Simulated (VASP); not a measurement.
A run of VASP 6.6.1 is set up as follows.

The input INCAR:

```
SYSTEM = Rb3ClO
PREC = Accurate ; ENCUT = 520
EDIFF = 1E-6 ; ISMEAR = 0
SIGMA = 0.01 ; LREAL = .False.
LASPH = .True. ; NELM = 100
ALGO = Normal ; ISIF = 2
LWAVE = .False. ; LCHARG = .False.
GGA = PS ; NBANDS = 28
```

File KPOINTS:

```
Automatic mesh
0
Gamma
  4 4 4
  0 0 0
```

File POSCAR:

```
Rb3ClO
1.0
    5.5336790000      0.0000000000      0.0000000000
    0.0000000000      5.5336790000      0.0000000000
    0.0000000000      0.0000000000      5.5336790000
Rb Cl O
3 1 1
Direct
    0.0000000000      0.0000000000      0.5000000000
    0.0000000000      0.5000000000      0.0000000000
    0.5000000000      0.0000000000      0.0000000000
    0.5000000000      0.5000000000      0.5000000000
    0.0000000000      0.0000000000      0.0000000000
```

Potentials or basis: VASP PAW PBE potentials, release 64 (Rb_sv, Cl, O).

Command:

```sh
$ cat potpaw_PBE.64/Rb_sv/POTCAR potpaw_PBE.64/Cl/POTCAR potpaw_PBE.64/O/POTCAR > POTCAR
$ mpirun -np 1 vasp_std > vasp.out
```

(1) Estimate the pressure.

(2) What does it give for the band gap on the k mesh?

## Answers

(1) -1.1 GPa.

(2) 0.45 eV.

Caveat: the PAW data sets were made with another functional, which shifts forces and pressure a little.

Time and hardware: the PBEsol single point behind this (5 atoms in its input) needed 22 s of wall time on one MPI rank of Intel Xeon 6975P-C (Granite Rapids). The host was shared with other jobs, which can slow a run.
